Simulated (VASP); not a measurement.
# CeMnNi4 (F-43m) in VASP: further runs

Runs on CeMnNi4. Level: PBEsol+D3(BJ). Tasks: single point.

All numbers are computed with VASP 6.6.1; they aren't measurements. Logs are shortened: lines on timing, memory, paths and dates and some standing lists are left out, and cuts for length are marked.

**1. The cell of the first run**

It takes space group F-43m (No. 216, cubic). Conventional cell: a = 6.767 Å, b = 6.767 Å, c = 6.767 Å, α = 90.00°, β = 90.00°, γ = 90.00°. Ce (site symmetry -43m) has 12 Ni at 2.81 Å and 4 Mn at 2.93 Å within 3.7 Å. Within 3.7 Å of Mn (site symmetry -43m) lie 12 Ni at 2.80 Å and 4 Ce at 2.93 Å. Within 3.1 Å of Ni (site symmetry 3m) lie 6 Ni at 2.37 to 2.41 Å and 3 Mn at 2.80 Å and 3 Ce at 2.81 Å.

**2. Single point, PBEsol+D3(BJ), collinear spin**

INCAR

```
PREC = Accurate
ENCUT = 520
EDIFF = 1E-6
ISMEAR = 0
SIGMA = 0.1
LREAL = False
LASPH = True
NELM = 150
ALGO = Normal
ISIF = 2
LWAVE = False
LCHARG = True
ISPIN = 2
MAGMOM = -0.16 4.09 0.36 0.36 0.36 0.36
LORBIT = 11
LMAXMIX = 6
GGA = PS
IVDW = 12
LELF = True
LVHAR = True
NBANDS = 46
```

KPOINTS

```
Automatic mesh
0
Gamma
  10 10 10
```

POSCAR

```
CeMnNi4
1.0
    0.0000000000      3.3834450756      3.3834450756
    3.3834450756      0.0000000000      3.3834450756
    3.3834450756      3.3834450756      0.0000000000
Ce Mn Ni
1 1 4
Direct
    0.0000000000      0.0000000000      0.0000000000
    0.7500000000      0.7500000000      0.7500000000
    0.3760668503      0.3760668503      0.3760668503
    0.8717994492      0.3760668503      0.3760668503
    0.3760668503      0.3760668503      0.8717994492
    0.3760668503      0.8717994492      0.3760668503
```

Potentials or basis: VASP PAW PBE potentials, release 64 (Ce, Mn_pv, Ni).

The run is started by

```sh
$ cat potpaw_PBE.64/Ce/POTCAR potpaw_PBE.64/Mn_pv/POTCAR potpaw_PBE.64/Ni/POTCAR > POTCAR
$ mpirun -np 1 vasp_std > vasp.out
```

OUTCAR:

```text
PREC = Accurate
   ENCUT = 520
   EDIFF = 1E-6
   ISMEAR = 0
   LREAL = False
   LASPH = True
   NELM = 150
   ISIF = 2
   ISPIN = 2
   LORBIT = 11
   GGA = PS
   IVDW = 12
 IVDW          = 12

 ion  position               nearest neighbor table
   1  0.000  0.000  0.000-   4 2.81   6 2.81   4 2.81   5 2.81   5 2.81   6 2.81   3 2.81   3 2.81
                             3 2.81   6 2.81   4 2.81   5 2.81   2 2.93   2 2.93   2 2.93   2 2.93
   2  0.750  0.750  0.750-   4 2.80   6 2.80   5 2.80   3 2.80   3 2.80   3 2.80   6 2.80   4 2.80
                             6 2.80   5 2.80   4 2.80   5 2.80   1 2.93   1 2.93   1 2.93   1 2.93
   3  0.376  0.376  0.376-   4 2.37   5 2.37   6 2.37   5 2.41   6 2.41   4 2.41   2 2.80   2 2.80
                             2 2.80   1 2.81   1 2.81   1 2.81
   4  0.872  0.376  0.376-   3 2.37   5 2.37   6 2.37   3 2.41   5 2.41   6 2.41   2 2.80   2 2.80
                             2 2.80   1 2.81   1 2.81   1 2.81
   5  0.376  0.376  0.872-   3 2.37   4 2.37   6 2.37   3 2.41   6 2.41   4 2.41   2 2.80   2 2.80
                             2 2.80   1 2.81   1 2.81   1 2.81
   6  0.376  0.872  0.376-   3 2.37   4 2.37   5 2.37   5 2.41   3 2.41   4 2.41   2 2.80   2 2.80
                             2 2.80   1 2.81   1 2.81   1 2.81

  LATTYP: Found a face centered cubic cell.
 ALAT       =     6.7668901512

  Lattice vectors:

 A1 = (   0.0000000000,   3.3834450756,   3.3834450756)
 A2 = (   3.3834450756,   0.0000000000,   3.3834450756)
 A3 = (   3.3834450756,   3.3834450756,   0.0000000000)

Analysis of symmetry for initial positions (statically):
=====================================================================
 Subroutine PRICEL returns:
 Original cell was already a primitive cell.

 Routine SETGRP: Setting up the symmetry group for a
 face centered cubic supercell.

 Subroutine GETGRP returns: Found 24 space group operations
 (whereof 24 operations were pure point group operations)
 out of a pool of 48 trial point group operations.

The static configuration has the point symmetry T_d .

Analysis of symmetry for dynamics (positions and initial velocities):
=====================================================================
 Subroutine PRICEL returns:
 Original cell was already a primitive cell.

 Routine SETGRP: Setting up the symmetry group for a
 face centered cubic supercell.

 Subroutine GETGRP returns: Found 24 space group operations
 (whereof 24 operations were pure point group operations)
 out of a pool of 48 trial point group operations.

The dynamic configuration has the point symmetry T_d .

Analysis of structural, dynamic, and magnetic symmetry:
=====================================================================
 Subroutine PRICEL returns:
 Original cell was already a primitive cell.

 Routine SETGRP: Setting up the symmetry group for a
 face centered cubic supercell.

 Subroutine GETGRP returns: Found 24 space group operations
 (whereof 24 operations were pure point group operations)
 out of a pool of 48 trial point group operations.

The overall configuration has the point symmetry T_d .

 Subroutine INISYM returns: Found 24 space group operations
 (whereof 24 operations are pure point group operations),
 and found     1 'primitive' translations

----------------------------------------------------------------------------------------

                                     Primitive cell

  volume of cell :      77.4653

  direct lattice vectors                    reciprocal lattice vectors
     0.000000000  3.383445076  3.383445076    -0.147778371  0.147778371  0.147778371
     3.383445076  0.000000000  3.383445076     0.147778371 -0.147778371  0.147778371
     3.383445076  3.383445076  0.000000000     0.147778371  0.147778371 -0.147778371

  length of vectors
     4.784913913  4.784913913  4.784913913     0.255959646  0.255959646  0.255959646

  position of ions in fractional coordinates (direct lattice)
     0.000000000  0.000000000  0.000000000
     0.750000000  0.750000000  0.750000000
     0.376066850  0.376066850  0.376066850
     0.871799449  0.376066850  0.376066850
     0.376066850  0.376066850  0.871799449
     0.376066850  0.871799449  0.376066850

  ion indices of the primitive-cell ions
   primitive index   ion index
                 1           1
                 2           2
[... 61 lines left out ...]
   dimension x,y,z NGX =    36 NGY =   36 NGZ =   36
   dimension x,y,z NGXF=    72 NGYF=   72 NGZF=   72
   ions per type =               1   1   4
   NGX,Y,Z   is equivalent  to a cutoff of  12.51, 12.51, 12.51 a.u.
   NGXF,Y,Z  is equivalent  to a cutoff of  25.02, 25.02, 25.02 a.u.
 SYSTEM =  unknown system
   PREC   = accura    normal or accurate (medium, high low for compatibility)
   ISTART =      0    job   : 0-new  1-cont  2-samecut
   ICHARG =      2    charge: 1-file 2-atom 10-const
   ISPIN  =      2    spin polarized calculation?
   LNONCOLLINEAR =      F non collinear calculations
   LSORBIT =      F    spin-orbit coupling
   LASPH  =      T    aspherical Exc in radial PAW
   ENCUT  =  520.0 eV  38.22 Ry    6.18 a.u.   8.90  8.90  8.90*2*pi/ulx,y,z
   NELM   =    150;   NELMIN=  2; NELMDL= -5     # of ELM steps
   EDIFF  = 0.1E-05   stopping-criterion for ELM
   LREAL  =      F    real-space projection
   EDIFFG = 0.1E-04   stopping-criterion for IOM
   NSW    =      0    number of steps for IOM
   IBRION =     -1    ionic relax: 0-MD 1-quasi-New 2-CG
   NFREE  =      0    steps in history (QN), initial steepest desc. (CG)
   ISIF   =      2    stress and relaxation
   ISYM   =      2    0-nonsym 1-usesym 2-fastsym
   POTIM  = 0.5000    time-step for ionic-motion
   TEBEG  =    0.0;   TEEND  =   0.0 temperature during run
   PSTRESS=    0.0 pullay stress
   NELECT =      65.0000    total number of electrons
   NUPDOWN=      -1.0000    fix difference up-down
   EMIN   =  10.00;   EMAX   =-10.00  energy-range for DOS
   EFERMI =   0.00;   METHOD = LEGACY
   ISMEAR =     0;   SIGMA  =   0.10  broadening in eV -4-tet -1-fermi 0-gaus
   EFERMI_NEDOS =   21; number of points for ismear=-14 and -15
   IALGO  =     38    algorithm
   IMIX   =      4    mixing-type and parameters
     AMIX     =   0.40;   BMIX     =  1.00
     AMIX_MAG =   1.60;   BMIX_MAG =  1.00
  volume/ion in A,a.u.               =      12.91        87.13
  Fermi-wavevector in a.u.,A,eV,Ry     =   1.544105  2.917935 32.439829  2.384260
  Thomas-Fermi vector in A             =   2.649673
   LORBIT       =     11    0 simple, 1 ext, 2 COOP (PROOUT), +10 PAW based schemes
   GGA     = PS    functional components
   LHFCALC =     F    Hartree Fock is set to
   AEXX    =    0.0000 exact exchange contribution
   IVDW    =    12    specifies the selected vdW correction
   LEPSILON=     F    determine dielectric tensor
   LRPA    =     F    only Hartree local field effects (RPA)
 spin polarized calculation
 Gauss-broadening in eV      SIGMA  =   0.10
  energy-cutoff  :      520.00
  volume of cell :       77.47
 maximum number of plane-waves:      2108
   NGX = 17   NGY = 17   NGZ = 17

 number of electron      64.9999991 magnetization       4.8991307

 Free energy of the ion-electron system (eV)
  ---------------------------------------------------
  ext. energy  EPLUGINS =         0.00000000
  ---------------------------------------------------
  free energy    TOTEN  =       -42.15322735 eV

  energy without entropy =      -42.13894530  energy(sigma->0) =      -42.14608633

 E-fermi :   9.8974     XC(G=0): -13.1183

 val. band max:        9.8866226710   @ k =  -0.1000   0.1000   0.0000
 cond. band min:       9.9020972006   @ k =   0.5000   0.0000   0.0000
 fundamental gap:      0.0154745296
 Fermi energy:         9.8974408334

 spin component 1

 k-point     1 :       0.0000    0.0000    0.0000
  band No.  band energies     occupation
      1     -39.9212      1.00000
      2     -39.9212      1.00000
      3     -39.9212      1.00000
      4     -24.0125      1.00000
      5      -7.0247      1.00000
      6      -7.0247      1.00000
[... 1117 lines left out ...]
     43      11.5850      0.00000
     44      11.6162      0.00000

 [... further k-points ...]

 spin component 2

 k-point     1 :       0.0000    0.0000    0.0000
  band No.  band energies     occupation
      1     -36.0702      1.00000
      2     -36.0702      1.00000
      3     -36.0702      1.00000
      4     -24.0658      1.00000
      5      -7.0623      1.00000
      6      -7.0623      1.00000
[... 1117 lines left out ...]
     43      11.9613      0.00000
     44      12.2089      0.00000

 [... further k-points ...]

 [bands above 44 left out]

------------------------ aborting loop because EDIFF is reached ----------------------------------------

 Edisp (eV)   -2.79078

 E8    (eV) :    -1.9390

  FORCE on cell =-STRESS in cart. coord.  units (eV):
  Direction    XX          YY          ZZ          XY          YZ          ZX
  --------------------------------------------------------------------------------------
  -------------------------------------------------------------------------------------
  Total      -0.10946    -0.10946    -0.10946     0.00000     0.00000     0.00000
  in kB      -2.26401    -2.26401    -2.26401     0.00000     0.00000     0.00000
  external pressure =       -2.26 kB  Pullay stress =        0.00 kB

 VOLUME and BASIS-vectors are now :
 -----------------------------------------------------------------------------
  energy-cutoff  :      520.00
  volume of cell :       77.47
      direct lattice vectors                 reciprocal lattice vectors
     0.000000000  3.383445076  3.383445076    -0.147778371  0.147778371  0.147778371
     3.383445076  0.000000000  3.383445076     0.147778371 -0.147778371  0.147778371
     3.383445076  3.383445076  0.000000000     0.147778371  0.147778371 -0.147778371

 POSITION                                       TOTAL-FORCE (eV/Angst)
 -----------------------------------------------------------------------------------
      0.00000      0.00000      0.00000        -0.000000     -0.000000     -0.000000
      5.07517      5.07517      5.07517        -0.000000     -0.000000     -0.000000
      2.54480      2.54480      2.54480         0.000041      0.000041      0.000041
      2.54480      4.22209      4.22209         0.000041     -0.000041     -0.000041
      4.22209      4.22209      2.54480        -0.000041     -0.000041      0.000041
      4.22209      2.54480      4.22209        -0.000041      0.000041     -0.000041
 -----------------------------------------------------------------------------------
    total drift:                                0.000000      0.000000     -0.000000

  FREE ENERGIE OF THE ION-ELECTRON SYSTEM (eV)
  ---------------------------------------------------
  free  energy   TOTEN  =       -44.9440024852 eV

  energy  without entropy=      -44.9297204306  energy(sigma->0) =      -44.93686146

 total charge

# of ion       s       p       d       f       tot
--------------------------------------------------
    1        2.072   5.640   1.269   0.987   9.968
    2        0.360   6.213   4.950   0.000  11.523
    3        0.569   0.534   8.366   0.000   9.468
    4        0.569   0.534   8.366   0.000   9.468
    5        0.569   0.534   8.366   0.000   9.468
    6        0.569   0.534   8.366   0.000   9.468
--------------------------------------------------
tot          4.707  13.988  39.681   0.987  59.362

 magnetization (x)

# of ion       s       p       d       f       tot
--------------------------------------------------
    1       -0.006   0.022  -0.028  -0.119  -0.131
    2        0.044   0.032   3.614   0.000   3.690
    3       -0.004  -0.021   0.322   0.000   0.297
    4       -0.004  -0.021   0.322   0.000   0.297
    5       -0.004  -0.021   0.322   0.000   0.297
    6       -0.004  -0.021   0.322   0.000   0.297
--------------------------------------------------
tot          0.020  -0.030   4.874  -0.119   4.746
```

Wall time 12 min (1 thread of AMD EPYC 9R45 (Zen 5), shared host); peak memory 0.42 GiB.

Results:

| Quantity | Value |
| --- | --- |
| Free energy | -44.9440 eV |
| Pressure | -0.2 GPa |
| Net moment | 4.90 μB per cell |
| Site moments | Ce -0.13; Mn +3.69; Ni +0.30 μB |
| Valence electrons inside the program's atomic spheres | Ce 9.97; Mn 11.52; Ni 9.47 |
| Dispersion energy per atom | -0.465 eV |

Caveat: the magnetic or orbital state may not be the lowest; the PAW data sets were made with another functional, which shifts forces and pressure a little; spin-orbit coupling is left out, which moves the levels of the heavy elements; semilocal functionals describe open f shells poorly, which spoils levels, moments and volumes.

**3. Single point, PBEsol+D3(BJ), collinear spin**

INCAR

```
ALGO     = Normal         # electronic algorithm
EDIFF    = 1E-6           # SCF threshold, eV
ENCUT    = 520            # plane-wave cutoff, eV
GGA      = PS             # functional
ISIF     = 2              # what is computed and relaxed
ISMEAR   = 0              # smearing method
ISPIN    = 2              # spin polarisation
IVDW     = 12             # dispersion correction
LASPH    = True           # aspherical terms in the spheres
LCHARG   = False          # write CHGCAR
LMAXMIX  = 6              # l up to which the mixer works
LORBIT   = 11             # projections on sites
LREAL    = False          # projectors in reciprocal space
LWAVE    = False          # write WAVECAR
MAGMOM   = -0.31 4.23 0.38 0.38 0.38 0.38 # initial moments
NBANDS   = 46             # bands
NELM     = 150            # most SCF steps
PREC     = Accurate       # precision mode
SIGMA    = 0.1            # smearing width, eV
```

KPOINTS

```
k-points
0
Gamma
  6 6 6
```

POSCAR

```
CeMnNi4
1.0
    0.0000000000      3.3819214030      3.3819214030
    3.3819214030      0.0000000000      3.3819214030
    3.3819214030      3.3819214030      0.0000000000
Ce Mn Ni
1 1 4
Direct
    0.0000000000      0.0000000000      0.0000000000
    0.7500000000      0.7500000000      0.7500000000
    0.3760249787      0.3760249787      0.3760249787
    0.8719250638      0.3760249787      0.3760249787
    0.3760249787      0.3760249787      0.8719250638
    0.3760249787      0.8719250638      0.3760249787
```

Potentials or basis: VASP PAW PBE potentials, release 64 (Ce, Mn_pv, Ni).

The run is started by

```sh
$ cat potpaw_PBE.64/Ce/POTCAR potpaw_PBE.64/Mn_pv/POTCAR potpaw_PBE.64/Ni/POTCAR > POTCAR
$ mpirun -np 1 vasp_std > vasp.out
```

Run time: 4.1 min. Hardware: 1 thread of AMD EPYC 9R45 (Zen 5), shared host; peak memory 0.28 GiB.

The run converged. Its results:

```
Free energy                                           : -44.9475 eV
Pressure                                              : 0.0 GPa
Largest force                                         : 0.016 eV/Å
Net moment                                            : 4.86 μB per cell
Site moments                                          : Ce -0.15; Mn +3.68; Ni +0.30 μB
Valence electrons inside the program's atomic spheres : Ce 9.97; Mn 11.53; Ni 9.47
Dispersion energy per atom                            : -0.466 eV
```

Forces on the atoms (eV/Å):
```
Ce   0.000  0.000  0.000
Mn   0.000  0.000  0.000
Ni   0.009  0.009  0.009
Ni   0.009 -0.009 -0.009
Ni  -0.009 -0.009  0.009
Ni  -0.009  0.009 -0.009
```

Levels at points of the mesh, in eV from the Fermi level:
Spin up:
| k point | band 33 | band 34 | band 35 | band 36 | band 37 | band 38 |
| --- | --- | --- | --- | --- | --- | --- |
| (0.00, 0.00, 0.00) | -0.21 | -0.18 | -0.18 | -0.18 | -0.10 | 0.87 |
| (0.50, 0.00, 0.00) | -1.08 | -0.18 | 0.01 | 0.46 | 0.46 | 0.90 |
| (0.50, 0.50, 0.00) | -0.93 | -0.66 | -0.53 | 0.89 | 0.90 | 0.92 |
Spin down:
| k point | band 28 | band 29 | band 30 | band 31 | band 32 | band 33 |
| --- | --- | --- | --- | --- | --- | --- |
| (0.00, 0.00, 0.00) | -0.23 | -0.23 | -0.23 | -0.07 | 0.25 | 0.25 |
| (0.50, 0.00, 0.00) | -0.76 | -0.02 | 0.00 | 0.00 | 0.25 | 0.53 |
| (0.50, 0.50, 0.00) | -0.87 | -0.86 | -0.21 | 0.01 | 0.42 | 0.44 |

Caveat: the magnetic or orbital state may not be the lowest; the PAW data sets were made with another functional, which shifts forces and pressure a little; spin-orbit coupling is left out, which moves the levels of the heavy elements; semilocal functionals describe open f shells poorly, which spoils levels, moments and volumes.
